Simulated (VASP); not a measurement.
# Lu (P6_3/mmc) in VASP: further runs

The runs below take Lu through single point, relaxation of cell and atoms, with RPBE.

All numbers are computed with VASP 6.6.1; they aren't measurements. Logs are shortened: lines on timing, memory, paths and dates and some standing lists are left out, and cuts for length are marked.

### Step 1. The cell of the first run

Symmetry: P6_3/mmc, No. 194, hexagonal system. Conventional cell: a = 3.554 Å, b = 3.554 Å, c = 5.564 Å, α = 90.00°, β = 90.00°, γ = 120.00°. Within 4.5 Å of Lu (site symmetry -6m2) lie 12 Lu at 3.46 to 3.55 Å.

### Step 2. Single point, RPBE

INCAR reads:

```
SYSTEM = Lu
PREC = Accurate
ENCUT = 520
EDIFF = 1E-6
ISMEAR = -1
SIGMA = 0.05
LREAL = .FALSE.
LASPH = .TRUE.
NELM = 100
ALGO = Normal
ISIF = 2
LWAVE = .FALSE.
LCHARG = .FALSE.
GGA = RP
NBANDS = 32
```

KPOINTS reads:

```
regular mesh
0
G
  11 11 6
  0 0 0
```

POSCAR reads:

```
Lu
1.0
    3.5543104520      0.0000000000      0.0000000000
   -1.7771552260      3.0781231444      0.0000000000
    0.0000000000      0.0000000000      5.5643323863
Lu
2
Direct
    0.3333333333      0.6666666667      0.2500000000
    0.6666666667      0.3333333333      0.7500000000
```

Potentials or basis: VASP PAW PBE potentials, release 64 (Lu).

Started as:

```console
cat potpaw_PBE.64/Lu/POTCAR > POTCAR
mpirun -np 1 vasp_std > vasp.out
```

OUTCAR:

```text
SYSTEM = Lu
   PREC = Accurate
   ENCUT = 520
   EDIFF = 1E-6
   ISMEAR = -1
   LREAL = .FALSE.
   LASPH = .TRUE.
   NELM = 100
   ISIF = 2
   GGA = RP

 ion  position               nearest neighbor table
   1  0.333  0.667  0.250-   2 3.46   2 3.46   2 3.46   2 3.46   2 3.46   2 3.46
   2  0.667  0.333  0.750-   1 3.46   1 3.46   1 3.46   1 3.46   1 3.46   1 3.46

  LATTYP: Found a hexagonal cell.
 ALAT       =     3.5543104520
 C/A-ratio  =     1.5655167047

  Lattice vectors:

 A1 = (   3.5543104520,   0.0000000000,   0.0000000000)
 A2 = (  -1.7771552260,   3.0781231444,   0.0000000000)
 A3 = (   0.0000000000,   0.0000000000,   5.5643323863)

Analysis of symmetry for initial positions (statically):
=====================================================================
 Subroutine PRICEL returns:
 Original cell was already a primitive cell.

 Routine SETGRP: Setting up the symmetry group for a
 hexagonal supercell.

 Subroutine GETGRP returns: Found 24 space group operations
 (whereof 12 operations were pure point group operations)
 out of a pool of 24 trial point group operations.

The static configuration has the point symmetry D_3d.
 The point group associated with its full space group is D_6h.

Analysis of symmetry for dynamics (positions and initial velocities):
=====================================================================
 Subroutine PRICEL returns:
 Original cell was already a primitive cell.

 Routine SETGRP: Setting up the symmetry group for a
 hexagonal supercell.

 Subroutine GETGRP returns: Found 24 space group operations
 (whereof 12 operations were pure point group operations)
 out of a pool of 24 trial point group operations.

The dynamic configuration has the point symmetry D_3d.
 The point group associated with its full space group is D_6h.

 Subroutine INISYM returns: Found 24 space group operations
 (whereof 12 operations are pure point group operations),
 and found     1 'primitive' translations

----------------------------------------------------------------------------------------

                                     Primitive cell

  volume of cell :      60.8772

  direct lattice vectors                    reciprocal lattice vectors
     3.554310452  0.000000000  0.000000000     0.281348524  0.162436646  0.000000000
    -1.777155226  3.078123144  0.000000000     0.000000000  0.324873292  0.000000000
     0.000000000  0.000000000  5.564332386     0.000000000  0.000000000  0.179716079

  length of vectors
     3.554310452  3.554310452  5.564332386     0.324873292  0.324873292  0.179716079

  position of ions in fractional coordinates (direct lattice)
     0.333333333  0.666666667  0.250000000
     0.666666667  0.333333333  0.750000000

  ion indices of the primitive-cell ions
   primitive index   ion index
                 1           1
                 2           2

----------------------------------------------------------------------------------------

 KPOINTS: regular mesh

Automatic generation of k-mesh.
 Grid dimensions read from file:
 generate k-points for:   11   11    6

 Generating k-lattice:

  Cartesian coordinates                     Fractional coordinates (reciprocal lattice)
     0.025577139  0.014766968  0.000000000     0.090909091 -0.000000000  0.000000000
     0.000000000  0.029533936  0.000000000     0.000000000  0.090909091  0.000000000
     0.000000000  0.000000000  0.029952680     0.000000000  0.000000000  0.166666667

  Length of vectors
     0.029533936  0.029533936  0.029952680

  Shift w.r.t. Gamma in fractional coordinates (k-lattice)
     0.000000000  0.000000000  0.000000000

 Subroutine IBZKPT returns following result:
 ===========================================

 Found     64 irreducible k-points:

 Following reciprocal coordinates:
            Coordinates               Weight
  0.000000  0.000000  0.000000      1.000000
  0.090909  0.000000  0.000000      6.000000
  0.181818  0.000000  0.000000      6.000000
  0.272727  0.000000  0.000000      6.000000
  0.363636  0.000000  0.000000      6.000000
  0.454545 -0.000000  0.000000      6.000000
[... 16 lines left out ...]
  0.090909  0.090909  0.166667     12.000000
  0.181818  0.090909  0.166667     24.000000
 [... further k-points ...]
   k-points           NKPTS =     64   k-points in BZ     NKDIM =     64   number of bands    NBANDS=     32
   number of dos      NEDOS =    301   number of ions     NIONS =      2
   total plane-waves  NPLWV =  32928
   dimension x,y,z NGX =    28 NGY =   28 NGZ =   42
   dimension x,y,z NGXF=    56 NGYF=   56 NGZF=   84
   ions per type =               2
   NGX,Y,Z   is equivalent  to a cutoff of  13.10, 13.10, 12.55 a.u.
   NGXF,Y,Z  is equivalent  to a cutoff of  26.19, 26.19, 25.10 a.u.
 SYSTEM =  Lu
   PREC   = accura    normal or accurate (medium, high low for compatibility)
   ISTART =      0    job   : 0-new  1-cont  2-samecut
   ICHARG =      2    charge: 1-file 2-atom 10-const
   ISPIN  =      1    spin polarized calculation?
   LNONCOLLINEAR =      F non collinear calculations
   LSORBIT =      F    spin-orbit coupling
   LASPH  =      T    aspherical Exc in radial PAW
   ENCUT  =  520.0 eV  38.22 Ry    6.18 a.u.   6.61  6.61 10.35*2*pi/ulx,y,z
   NELM   =    100;   NELMIN=  2; NELMDL= -5     # of ELM steps
   EDIFF  = 0.1E-05   stopping-criterion for ELM
   LREAL  =      F    real-space projection
[... 7 lines left out ...]
   TEBEG  =    0.0;   TEEND  =   0.0 temperature during run
   PSTRESS=    0.0 pullay stress
   NELECT =      50.0000    total number of electrons
   NUPDOWN=      -1.0000    fix difference up-down
   EMIN   =  10.00;   EMAX   =-10.00  energy-range for DOS
   EFERMI =   0.00;   METHOD = LEGACY
   ISMEAR =    -1;   SIGMA  =   0.05  broadening in eV -4-tet -1-fermi 0-gaus
   EFERMI_NEDOS =   21; number of points for ismear=-14 and -15
   IALGO  =     38    algorithm
   IMIX   =      4    mixing-type and parameters
     AMIX     =   0.40;   BMIX     =  1.00
     AMIX_MAG =   1.60;   BMIX_MAG =  1.00
  volume/ion in A,a.u.               =      30.44       205.41
  Fermi-wavevector in a.u.,A,eV,Ry     =   1.533134  2.897203 31.980479  2.350499
  Thomas-Fermi vector in A             =   2.640243
   LORBIT       =      0    0 simple, 1 ext, 2 COOP (PROOUT), +10 PAW based schemes
   GGA     = RP    functional components
   LHFCALC =     F    Hartree Fock is set to
   AEXX    =    0.0000 exact exchange contribution
   IVDW    =     0    specifies the selected vdW correction
   LEPSILON=     F    determine dielectric tensor
   LRPA    =     F    only Hartree local field effects (RPA)
 non-spin polarized calculation
  energy-cutoff  :      520.00
  volume of cell :       60.88
 maximum number of plane-waves:      1677
 NGX is ok and might be reduce to    28
   NGX = 13   NGY = 13   NGZ = 21

 number of electron      49.9999988 magnetization

 Free energy of the ion-electron system (eV)
  ---------------------------------------------------
  ext. energy  EPLUGINS =         0.00000000
  ---------------------------------------------------
  free energy    TOTEN  =        -8.39200858 eV

  energy without entropy =       -8.36256804  energy(sigma->0) =       -8.37728831

 E-fermi :   2.1638     XC(G=0): -10.3103

 val. band max:        2.1270029322   @ k =   0.4545  -0.0000   0.3333
 cond. band min:       2.1685375482   @ k =   0.1818   0.1818   0.3333
 fundamental gap:      0.0415346160
 Fermi energy:         2.1638213672

 k-point     1 :       0.0000    0.0000    0.0000
  band No.  band energies     occupation
      1     -54.1729      2.00000
      2     -54.1445      2.00000
      3     -25.0528      2.00000
      4     -24.6905      2.00000
      5     -24.6905      2.00000
      6     -24.6185      2.00000
[... 24 lines left out ...]
     31       5.5681      0.00000
     32       5.5681      0.00000

 k-point     2 :       0.0909    0.0000    0.0000
  band No.  band energies     occupation
      1     -54.1714      2.00000
      2     -54.1440      2.00000
      3     -25.0416      2.00000
      4     -24.7125      2.00000
      5     -24.6982      2.00000
      6     -24.6418      2.00000
[... 24 lines left out ...]
     31       5.2967      0.00000
     32       5.3781      0.00000

 k-point     3 :       0.1818    0.0000    0.0000
  band No.  band energies     occupation
      1     -54.1672      2.00000
      2     -54.1427      2.00000
      3     -25.0099      2.00000
      4     -24.7718      2.00000
      5     -24.7180      2.00000
      6     -24.7030      2.00000
[... 24 lines left out ...]
     31       5.5660      0.00000
     32       5.7304      0.00000

 k-point     4 :       0.2727    0.0000    0.0000
  band No.  band energies     occupation
      1     -54.1613      2.00000
      2     -54.1414      2.00000
      3     -24.9628      2.00000
      4     -24.8499      2.00000
      5     -24.7802      2.00000
      6     -24.7429      2.00000
[... 24 lines left out ...]
     31       6.1953      0.00000
     32       6.4969      0.00000

 k-point     5 :       0.3636    0.0000    0.0000
  band No.  band energies     occupation
      1     -54.1554      2.00000
      2     -54.1408      2.00000
      3     -24.9221      2.00000
      4     -24.9098      2.00000
      5     -24.8486      2.00000
      6     -24.7650      2.00000
[... 584 lines left out ...]
     31       6.9542      0.00000
     32       7.2990      0.00000

 k-point    22 :       0.4545   -0.0000    0.1667
  band No.  band energies     occupation
      1     -54.1505      2.00000
      2     -54.1418      2.00000
      3     -24.9905      2.00000
      4     -24.9156      2.00000
      5     -24.8249      2.00000
      6     -24.7702      2.00000
[... 24 lines left out ...]
     31       7.9225      0.00000
     32       8.0358      0.00000

 k-point    23 :       0.0909    0.0909    0.1667
  band No.  band energies     occupation
      1     -54.1668      2.00000
      2     -54.1448      2.00000
      3     -24.9975      2.00000
      4     -24.7399      2.00000
      5     -24.7216      2.00000
      6     -24.6913      2.00000
[... 24 lines left out ...]
     31       5.6144      0.00000
     32       5.9316      0.00000

 k-point    24 :       0.1818    0.0909    0.1667
  band No.  band energies     occupation
      1     -54.1620      2.00000
      2     -54.1433      2.00000
      3     -24.9703      2.00000
      4     -24.7986      2.00000
      5     -24.7794      2.00000
      6     -24.7236      2.00000
[... 24 lines left out ...]
     31       5.9106      0.00000
     32       6.4220      0.00000

 [... further k-points ...]

------------------------ aborting loop because EDIFF is reached ----------------------------------------

  FORCE on cell =-STRESS in cart. coord.  units (eV):
  Direction    XX          YY          ZZ          XY          YZ          ZX
  --------------------------------------------------------------------------------------
  -------------------------------------------------------------------------------------
  Total        0.0162197      0.0162197      0.0102984      0.0000000      0.0000000      0.0000000
  in kB        0.4268729      0.4268729      0.2710359      0.0000000      0.0000000      0.0000000
  external PRESSURE =       0.3749272 kB  Pullay stress =       0.0000000 kB

 VOLUME and BASIS-vectors are now :
 -----------------------------------------------------------------------------
  energy-cutoff  :      520.00
  volume of cell :       60.88
      direct lattice vectors                 reciprocal lattice vectors
     3.554310452  0.000000000  0.000000000     0.281348524  0.162436646  0.000000000
    -1.777155226  3.078123144  0.000000000     0.000000000  0.324873292  0.000000000
     0.000000000  0.000000000  5.564332386     0.000000000  0.000000000  0.179716079

 POSITION                                       TOTAL-FORCE (eV/Angst)
 -----------------------------------------------------------------------------------
     -0.00000      2.05208      1.39108         0.000000     -0.000000      0.000000
      1.77716      1.02604      4.17325        -0.000000      0.000000      0.000000
 -----------------------------------------------------------------------------------
    total drift:                               -0.000000      0.000000     -0.000000

  FREE ENERGIE OF THE ION-ELECTRON SYSTEM (eV)
  ---------------------------------------------------
  free  energy   TOTEN  =        -8.3920085809 eV

  energy  without entropy=       -8.3625680393  energy(sigma->0) =       -8.37728831
```

It took 69 s on 1 thread of Intel Xeon Platinum 8488C (Sapphire Rapids), shared host; peak memory 0.25 GiB.

What came out:

| Item | Value |
| --- | --- |
| Free energy | -8.3920 eV |
| Pressure | 0.0 GPa |
| Band gap on the k mesh | zero (bands 25 and 26 overlap by 1.77 eV) |

Caveat: the PAW data sets were made with another functional, which shifts forces and pressure a little; spin-orbit coupling is left out, which moves the levels of the heavy elements.

### Step 3. Relaxation of cell and atoms, RPBE

This run uses another cell than the first one, of 29.90 Å³/atom.

INCAR reads:

```
PREC = Accurate
ENCUT = 600
EDIFF = 1E-6
ISMEAR = -1
SIGMA = 0.05
LREAL = False
LASPH = True
NELM = 100
ALGO = Normal
ISIF = 3
LWAVE = False
LCHARG = False
GGA = RP
IBRION = 2
NSW = 80
EDIFFG = -0.01
```

KPOINTS reads:

```
regular mesh
0
Gamma
  11 11 6
```

POSCAR reads:

```
Lu
1.0
    3.5176000000      0.0000000000      0.0000000000
   -1.7588000000      3.0463309604      0.0000000000
    0.0000000000      0.0000000000      5.5805000000
Lu
2
Direct
    0.3333333333      0.6666666667      0.2500000000
    0.6666666667      0.3333333333      0.7500000000
```

Potentials or basis: VASP PAW PBE potentials, release 64 (Lu).

Started as:

```console
cat potpaw_PBE.64/Lu/POTCAR > POTCAR
mpirun -np 1 vasp_std > vasp.out
```

It took 5.3 min on 1 thread of Intel Xeon Platinum 8488C (Sapphire Rapids), shared host; peak memory 0.28 GiB.

The run converged. Its results:

```yaml
Free_energy: -8.3932 eV
Relaxed_volume: 30.51 Å³/atom
Relaxed_cell: a = 3.558 Å, b = 3.558 Å, c = 5.564 Å, α = 90.00°, β = 90.00°, γ = 120.00°
Space_group_after_relaxing_to_0.1_Å: P6_3/mmc (No. 194)
Energy_gained_by_relaxing: 2.7 meV/atom
Ionic_steps: 6
Pressure_after_relaxing: 0.0 GPa
Band_gap_on_the_k_mesh: zero (bands 25 and 26 overlap by 1.77 eV)
```

The path:
```csv
step,energy change (eV),largest force (eV/Å),pressure (GPa),volume (Å³)
1,0.0000,0.0000,0.88,59.80
2,-0.0052,0.0000,-0.09,61.23
3,-0.0052,0.0000,-0.10,61.21
4,-0.0052,0.0000,-0.06,61.18
5,-0.0053,0.0000,-0.06,61.09
6,-0.0054,0.0000,0.00,61.01
```

Final structure:
```
Lu
1.0
     3.55833    0.00000    0.00000
    -1.77916    3.08160    0.00000
     0.00000    0.00000    5.56392
Lu
2
Direct
  0.33333 0.66667 0.25000
  0.66667 0.33333 0.75000
```

Levels at points of the mesh, in eV from the Fermi level:
```tsv
k point	band 21	band 22	band 23	band 24	band 25	band 26	band 27	band 28	band 29	band 30
(0.00, 0.00, 0.00)	-4.96	-4.95	-4.94	-2.29	0.49	2.19	2.19	2.59	2.89	2.89
(0.00, 0.00, 0.50)	-4.95	-4.95	-4.30	-4.30	1.22	1.22	2.10	2.10	2.10	2.10
```

Caveat: the PAW data sets were made with another functional, which shifts forces and pressure a little; spin-orbit coupling is left out, which moves the levels of the heavy elements. Zero-point motion and thermal expansion aren't in these numbers.

The gap in the log of VASP goes by the Fermi energy; the results here count the filled bands.